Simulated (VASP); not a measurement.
# TiAu (P-6m2) in VASP: notebook

The runs below take TiAu through single point, relaxation of cell and atoms, with PBEsol.

Program: VASP 6.6.1. These are calculated values, not measurements. Logs are shortened: lines on timing, memory, paths and dates and some standing lists are left out, and cuts for length are marked.

### 1 The cell of the first run

The structure is hexagonal, space group P-6m2 (No. 187). Conventional cell: a = 2.878 Å, b = 2.878 Å, c = 4.597 Å, α = 90.00°, β = 90.00°, γ = 120.00°. Within 3.7 Å of Ti (site symmetry -6m2) lie 6 Au at 2.84 Å and 6 Ti at 2.88 Å. Within 3.7 Å of Au (site symmetry -6m2) lie 6 Ti at 2.84 Å and 6 Au at 2.88 Å.

### 2 Single point, PBEsol

The input, INCAR:

```
SYSTEM = TiAu
  PREC = Accurate
  ENCUT = 500
  EDIFF = 1E-6
  ISMEAR = 0
  SIGMA = 0.1
  LREAL = .False.
  LASPH = .True.
  NELM = 120
  ALGO = Normal
  ISIF = 2
  LWAVE = .False.
  LCHARG = .False.
  GGA = PS
  NBANDS = 18
  GGA_COMPAT = .False.
```

The input, KPOINTS:

```
Automatic mesh
0
Gamma
  9 9 6
  0 0 0
```

The input, POSCAR:

```
TiAu
1.0
    2.8777084599     -0.0000000028      0.0000000000
   -1.4388542275      2.4921686323      0.0000000000
    0.0000000000      0.0000000000      4.5972615426
Ti Au
1 1
Direct
    0.0000000000      0.0000000000      0.0000000000
    0.3333333333      0.6666666667      0.5000000000
```

Potentials or basis: VASP PAW PBE potentials, release 64 (Ti_sv, Au).

Command:

```
cat potpaw_PBE.64/Ti_sv/POTCAR potpaw_PBE.64/Au/POTCAR > POTCAR
mpirun -np 1 vasp_std > vasp.out
```

OUTCAR:

```text
SYSTEM = TiAu
   PREC = Accurate
   ENCUT = 500
   EDIFF = 1E-6
   ISMEAR = 0
   LREAL = .False.
   LASPH = .True.
   NELM = 120
   ISIF = 2
   GGA = PS

 ion  position               nearest neighbor table
   1  0.000  0.000  0.000-   2 2.84   2 2.84   2 2.84   2 2.84   2 2.84   2 2.84
   2  0.333  0.667  0.500-   1 2.84   1 2.84   1 2.84   1 2.84   1 2.84   1 2.84

  LATTYP: Found a hexagonal cell.
 ALAT       =     2.8777084599
 C/A-ratio  =     1.5975424914

  Lattice vectors:

 A1 = (   2.8777084599,  -0.0000000028,   0.0000000000)
 A2 = (  -1.4388542275,   2.4921686323,   0.0000000000)
 A3 = (   0.0000000000,   0.0000000000,   4.5972615426)

Analysis of symmetry for initial positions (statically):
=====================================================================
 Subroutine PRICEL returns:
 Original cell was already a primitive cell.

 Routine SETGRP: Setting up the symmetry group for a
 hexagonal supercell.

 Subroutine GETGRP returns: Found 12 space group operations
 (whereof 12 operations were pure point group operations)
 out of a pool of 24 trial point group operations.

The static configuration has the point symmetry D_3h.

Analysis of symmetry for dynamics (positions and initial velocities):
=====================================================================
 Subroutine PRICEL returns:
 Original cell was already a primitive cell.

 Routine SETGRP: Setting up the symmetry group for a
 hexagonal supercell.

 Subroutine GETGRP returns: Found 12 space group operations
 (whereof 12 operations were pure point group operations)
 out of a pool of 24 trial point group operations.

The dynamic configuration has the point symmetry D_3h.

 Subroutine INISYM returns: Found 12 space group operations
 (whereof 12 operations are pure point group operations),
 and found     1 'primitive' translations

----------------------------------------------------------------------------------------

                                     Primitive cell

  volume of cell :      32.9703

  direct lattice vectors                    reciprocal lattice vectors
     2.877708460 -0.000000003  0.000000000     0.347498718  0.200628478  0.000000000
    -1.438854228  2.492168632  0.000000000     0.000000000  0.401256957  0.000000000
     0.000000000  0.000000000  4.597261543     0.000000000  0.000000000  0.217520798

  length of vectors
     2.877708460  2.877708460  4.597261543     0.401256957  0.401256957  0.217520798

  position of ions in fractional coordinates (direct lattice)
     0.000000000  0.000000000  0.000000000
     0.333333333  0.666666667  0.500000000

  ion indices of the primitive-cell ions
   primitive index   ion index
                 1           1
                 2           2

----------------------------------------------------------------------------------------

 KPOINTS: Automatic mesh

Automatic generation of k-mesh.
 Grid dimensions read from file:
 generate k-points for:    9    9    6

 Generating k-lattice:

  Cartesian coordinates                     Fractional coordinates (reciprocal lattice)
     0.038610969  0.022292053  0.000000000     0.111111111  0.000000000  0.000000000
     0.000000000  0.044584106  0.000000000     0.000000000  0.111111111  0.000000000
     0.000000000  0.000000000  0.036253466     0.000000000  0.000000000  0.166666667

  Length of vectors
     0.044584106  0.044584106  0.036253466

  Shift w.r.t. Gamma in fractional coordinates (k-lattice)
     0.000000000  0.000000000  0.000000000

 Subroutine IBZKPT returns following result:
 ===========================================

 Found     48 irreducible k-points:

 Following reciprocal coordinates:
            Coordinates               Weight
  0.000000  0.000000  0.000000      1.000000
  0.111111  0.000000  0.000000      6.000000
  0.222222  0.000000  0.000000      6.000000
  0.333333  0.000000  0.000000      6.000000
  0.444444  0.000000  0.000000      6.000000
  0.111111  0.111111  0.000000      6.000000
[... 16 lines left out ...]
  0.333333  0.222222  0.166667     24.000000
  0.333333  0.333333  0.166667      4.000000
 [... further k-points ...]
   k-points           NKPTS =     48   k-points in BZ     NKDIM =     48   number of bands    NBANDS=     18
   number of dos      NEDOS =    301   number of ions     NIONS =      2
   total plane-waves  NPLWV =  20736
   dimension x,y,z NGX =    24 NGY =   24 NGZ =   36
   dimension x,y,z NGXF=    48 NGYF=   48 NGZF=   72
   ions per type =               1   1
   NGX,Y,Z   is equivalent  to a cutoff of  13.86, 13.86, 13.02 a.u.
   NGXF,Y,Z  is equivalent  to a cutoff of  27.73, 27.73, 26.04 a.u.
 SYSTEM =  TiAu
   PREC   = accura    normal or accurate (medium, high low for compatibility)
   ISTART =      0    job   : 0-new  1-cont  2-samecut
   ICHARG =      2    charge: 1-file 2-atom 10-const
   ISPIN  =      1    spin polarized calculation?
   LNONCOLLINEAR =      F non collinear calculations
   LSORBIT =      F    spin-orbit coupling
   LASPH  =      T    aspherical Exc in radial PAW
   ENCUT  =  500.0 eV  36.75 Ry    6.06 a.u.   5.25  5.25  8.38*2*pi/ulx,y,z
   NELM   =    120;   NELMIN=  2; NELMDL= -5     # of ELM steps
   EDIFF  = 0.1E-05   stopping-criterion for ELM
   LREAL  =      F    real-space projection
   EDIFFG = 0.1E-04   stopping-criterion for IOM
   NSW    =      0    number of steps for IOM
   IBRION =     -1    ionic relax: 0-MD 1-quasi-New 2-CG
   NFREE  =      0    steps in history (QN), initial steepest desc. (CG)
   ISIF   =      2    stress and relaxation
   ISYM   =      2    0-nonsym 1-usesym 2-fastsym
   POTIM  = 0.5000    time-step for ionic-motion
   TEBEG  =    0.0;   TEEND  =   0.0 temperature during run
   PSTRESS=    0.0 pullay stress
   NELECT =      23.0000    total number of electrons
   NUPDOWN=      -1.0000    fix difference up-down
   EMIN   =  10.00;   EMAX   =-10.00  energy-range for DOS
   EFERMI =   0.00;   METHOD = LEGACY
   ISMEAR =     0;   SIGMA  =   0.10  broadening in eV -4-tet -1-fermi 0-gaus
   EFERMI_NEDOS =   21; number of points for ismear=-14 and -15
   IALGO  =     38    algorithm
   IMIX   =      4    mixing-type and parameters
     AMIX     =   0.40;   BMIX     =  1.00
     AMIX_MAG =   1.60;   BMIX_MAG =  1.00
  volume/ion in A,a.u.               =      16.49       111.25
  Fermi-wavevector in a.u.,A,eV,Ry     =   1.451921  2.743733 28.682093  2.108074
  Thomas-Fermi vector in A             =   2.569362
   LORBIT       =      0    0 simple, 1 ext, 2 COOP (PROOUT), +10 PAW based schemes
   GGA     = PS    functional components
   LHFCALC =     F    Hartree Fock is set to
   AEXX    =    0.0000 exact exchange contribution
   IVDW    =     0    specifies the selected vdW correction
   LEPSILON=     F    determine dielectric tensor
   LRPA    =     F    only Hartree local field effects (RPA)
 non-spin polarized calculation
 Gauss-broadening in eV      SIGMA  =   0.10
  energy-cutoff  :      500.00
  volume of cell :       32.97
 maximum number of plane-waves:       847
 NGX is ok and might be reduce to    24
   NGX = 11   NGY = 11   NGZ = 17

 number of electron      23.0000003 magnetization

 Free energy of the ion-electron system (eV)
  ---------------------------------------------------
  ext. energy  EPLUGINS =         0.00000000
  ---------------------------------------------------
  free energy    TOTEN  =       -12.62114291 eV

  energy without entropy =      -12.60263129  energy(sigma->0) =      -12.61188710

 E-fermi :   9.5360     XC(G=0): -12.4890

 val. band max:        9.5301259665   @ k =   0.1111   0.0000   0.3333
 cond. band min:       9.5430048312   @ k =   0.3333   0.3333   0.1667
 fundamental gap:      0.0128788647
 Fermi energy:         9.5360242247

 k-point     1 :       0.0000    0.0000    0.0000
  band No.  band energies     occupation
      1     -47.0662      2.00000
      2     -23.5109      2.00000
      3     -23.0686      2.00000
      4     -23.0686      2.00000
      5       0.3679      2.00000
      6       3.0840      2.00000
[... 10 lines left out ...]
     17      16.0712      0.00000
     18      23.8855      0.00000

 k-point     2 :       0.1111    0.0000    0.0000
  band No.  band energies     occupation
      1     -47.0554      2.00000
      2     -23.5010      2.00000
      3     -23.1374      2.00000
      4     -23.0841      2.00000
      5       0.7660      2.00000
      6       3.2639      2.00000
[... 10 lines left out ...]
     17      16.0438      0.00000
     18      23.7941      0.00000

 k-point     3 :       0.2222    0.0000    0.0000
  band No.  band energies     occupation
      1     -47.0278      2.00000
      2     -23.4759      2.00000
      3     -23.3089      2.00000
      4     -23.1231      2.00000
      5       1.7961      2.00000
      6       3.5927      2.00000
[... 10 lines left out ...]
     17      15.9984      0.00000
     18      20.7290      0.00000

 k-point     4 :       0.3333    0.0000    0.0000
  band No.  band energies     occupation
      1     -46.9962      2.00000
      2     -23.4999      2.00000
      3     -23.4472      2.00000
      4     -23.1671      2.00000
      5       2.5043      2.00000
      6       3.8595      2.00000
[... 375 lines left out ...]
      4     -23.2635      2.00000
      5       3.5658      2.00000
      6       3.7708      2.00000
[... 10 lines left out ...]
     17      16.6087      0.00000
     18      18.5105      0.00000

 k-point    23 :       0.3333    0.2222    0.1667
  band No.  band energies     occupation
      1     -46.9664      2.00000
      2     -23.5506      2.00000
      3     -23.4197      2.00000
      4     -23.3384      2.00000
      5       3.4626      2.00000
      6       3.6855      2.00000
[... 10 lines left out ...]
     17      16.5959      0.00000
     18      17.4388      0.00000

 k-point    24 :       0.3333    0.3333    0.1667
  band No.  band energies     occupation
      1     -46.9609      2.00000
      2     -23.4679      2.00000
      3     -23.4629      2.00000
      4     -23.4145      2.00000
      5       3.8397      2.00000
      6       4.0458      2.00000
[... 10 lines left out ...]
     17      14.8596      0.00000
     18      18.8392      0.00000

 [... further k-points ...]

------------------------ aborting loop because EDIFF is reached ----------------------------------------

  FORCE on cell =-STRESS in cart. coord.  units (eV):
  Direction    XX          YY          ZZ          XY          YZ          ZX
  --------------------------------------------------------------------------------------
  -------------------------------------------------------------------------------------
  Total       -0.0406628     -0.0406628     -0.0546159     -0.0000000      0.0000000      0.0000000
  in kB       -1.9759874     -1.9759874     -2.6540342     -0.0000000      0.0000000      0.0000000
  external PRESSURE =      -2.2020030 kB  Pullay stress =       0.0000000 kB

 VOLUME and BASIS-vectors are now :
 -----------------------------------------------------------------------------
  energy-cutoff  :      500.00
  volume of cell :       32.97
      direct lattice vectors                 reciprocal lattice vectors
     2.877708460 -0.000000003  0.000000000     0.347498718  0.200628478  0.000000000
    -1.438854228  2.492168632  0.000000000     0.000000000  0.401256957  0.000000000
     0.000000000  0.000000000  4.597261543     0.000000000  0.000000000  0.217520798

 POSITION                                       TOTAL-FORCE (eV/Angst)
 -----------------------------------------------------------------------------------
      0.00000      0.00000      0.00000         0.000000      0.000000      0.000000
      0.00000      1.66145      2.29863        -0.000000     -0.000000      0.000000
 -----------------------------------------------------------------------------------
    total drift:                                0.000000     -0.000000     -0.000000

  FREE ENERGIE OF THE ION-ELECTRON SYSTEM (eV)
  ---------------------------------------------------
  free  energy   TOTEN  =       -12.6211429094 eV

  energy  without entropy=      -12.6026312916  energy(sigma->0) =      -12.61188710
```

Run time: 21 s. Hardware: 1 thread of Intel Xeon 6975P-C (Granite Rapids), shared host; peak memory 0.17 GiB.

What came out:

```
Free energy : -12.6211 eV
Pressure    : -0.2 GPa
```

Caveat: the PAW data sets were made with another functional, which shifts forces and pressure a little; spin-orbit coupling is left out, which moves the levels of the heavy elements.

### 3 Relaxation of cell and atoms, PBEsol

This run uses another cell than the first one, of 17.59 Å³/atom, 1.067 times its volume.

The input, INCAR:

```
  PREC = Accurate
  ENCUT = 500
  EDIFF = 1E-7
  ISMEAR = 0
  SIGMA = 0.1
  LREAL = False
  LASPH = True
  NELM = 120
  ALGO = Normal
  ISIF = 3
  LWAVE = False
  LCHARG = False
  GGA = PS
  IBRION = 2
  NSW = 60
  EDIFFG = -0.03
  GGA_COMPAT = False
  NELMIN = 4
```

The input, KPOINTS:

```
Automatic mesh
0
Gamma
  9 9 6
```

The input, POSCAR:

```
TiAu
1.0
    2.9864759300      0.0000000000      0.0000000000
   -1.4932379600      2.5863640200      0.0000000000
    0.0000000000      0.0000000000      4.5540180000
Ti Au
1 1
Direct
    0.0000000000      0.0000000000      0.0000000000
    0.3333333308      0.6666666705      0.5000000000
```

Potentials or basis: VASP PAW PBE potentials, release 64 (Ti_sv, Au).

Command:

```
cat potpaw_PBE.64/Ti_sv/POTCAR potpaw_PBE.64/Au/POTCAR > POTCAR
mpirun -np 1 vasp_std > vasp.out
```

It took 2.7 min on 1 thread of Intel Xeon 6975P-C (Granite Rapids), shared host; peak memory 0.18 GiB.

The run converged. Its results:

```
Free energy                            : -12.6226 eV
Relaxed volume                         : 16.45 Å³/atom
Relaxed cell                           : a = 2.876 Å, b = 2.876 Å, c = 4.594 Å, α = 90.00°, β = 90.00°, γ = 120.00°
Space group after relaxing (to 0.05 Å) : P-6m2 (No. 187)
Energy gained by relaxing              : 25.9 meV/atom
Ionic steps                            : 9
Pressure after relaxing                : 0.1 GPa
```

The path:
| step | energy change (eV) | largest force (eV/Å) | pressure (GPa) | volume (Å³) |
| --- | --- | --- | --- | --- |
| 1 | 0.0000 | 0.0000 | -7.27 | 35.18 |
| 2 | 0.0207 | 0.0000 | 10.90 | 31.27 |
| 3 | -0.0451 | 0.0000 | -0.14 | 33.32 |
| 4 | -0.0451 | 0.0000 | 0.02 | 33.28 |
| 5 | -0.0471 | 0.0000 | 0.02 | 33.22 |
| 6 | -0.0511 | 0.0000 | 0.05 | 33.02 |
| 7 | -0.0441 | 0.0000 | 0.82 | 32.58 |
| 8 | -0.0516 | 0.0000 | 0.09 | 32.95 |
| 9 | -0.0517 | 0.0000 | 0.11 | 32.90 |

Final structure:
```xyz
2
Lattice="2.8757 0.0000 0.0000 -1.4378 2.4904 0.0000 0.0000 0.0000 4.5941" Properties=species:S:1:pos:R:3 pbc="T T T"
Ti    0.0000    0.0000    0.0000
Au    0.0000    1.6603    2.2970
```

Levels at points of the mesh, in eV from the Fermi level:
| k point | band 9 | band 10 | band 11 | band 12 | band 13 | band 14 | band 15 |
| --- | --- | --- | --- | --- | --- | --- | --- |
| (0.00, 0.00, 0.00) | -3.72 | -3.72 | -1.20 | -0.33 | 0.95 | 0.95 | 2.56 |
| (0.00, 0.00, 0.50) | -4.95 | -3.75 | -3.75 | -0.35 | 1.18 | 1.18 | 2.54 |

Caveat: the PAW data sets were made with another functional, which shifts forces and pressure a little; spin-orbit coupling is left out, which moves the levels of the heavy elements.
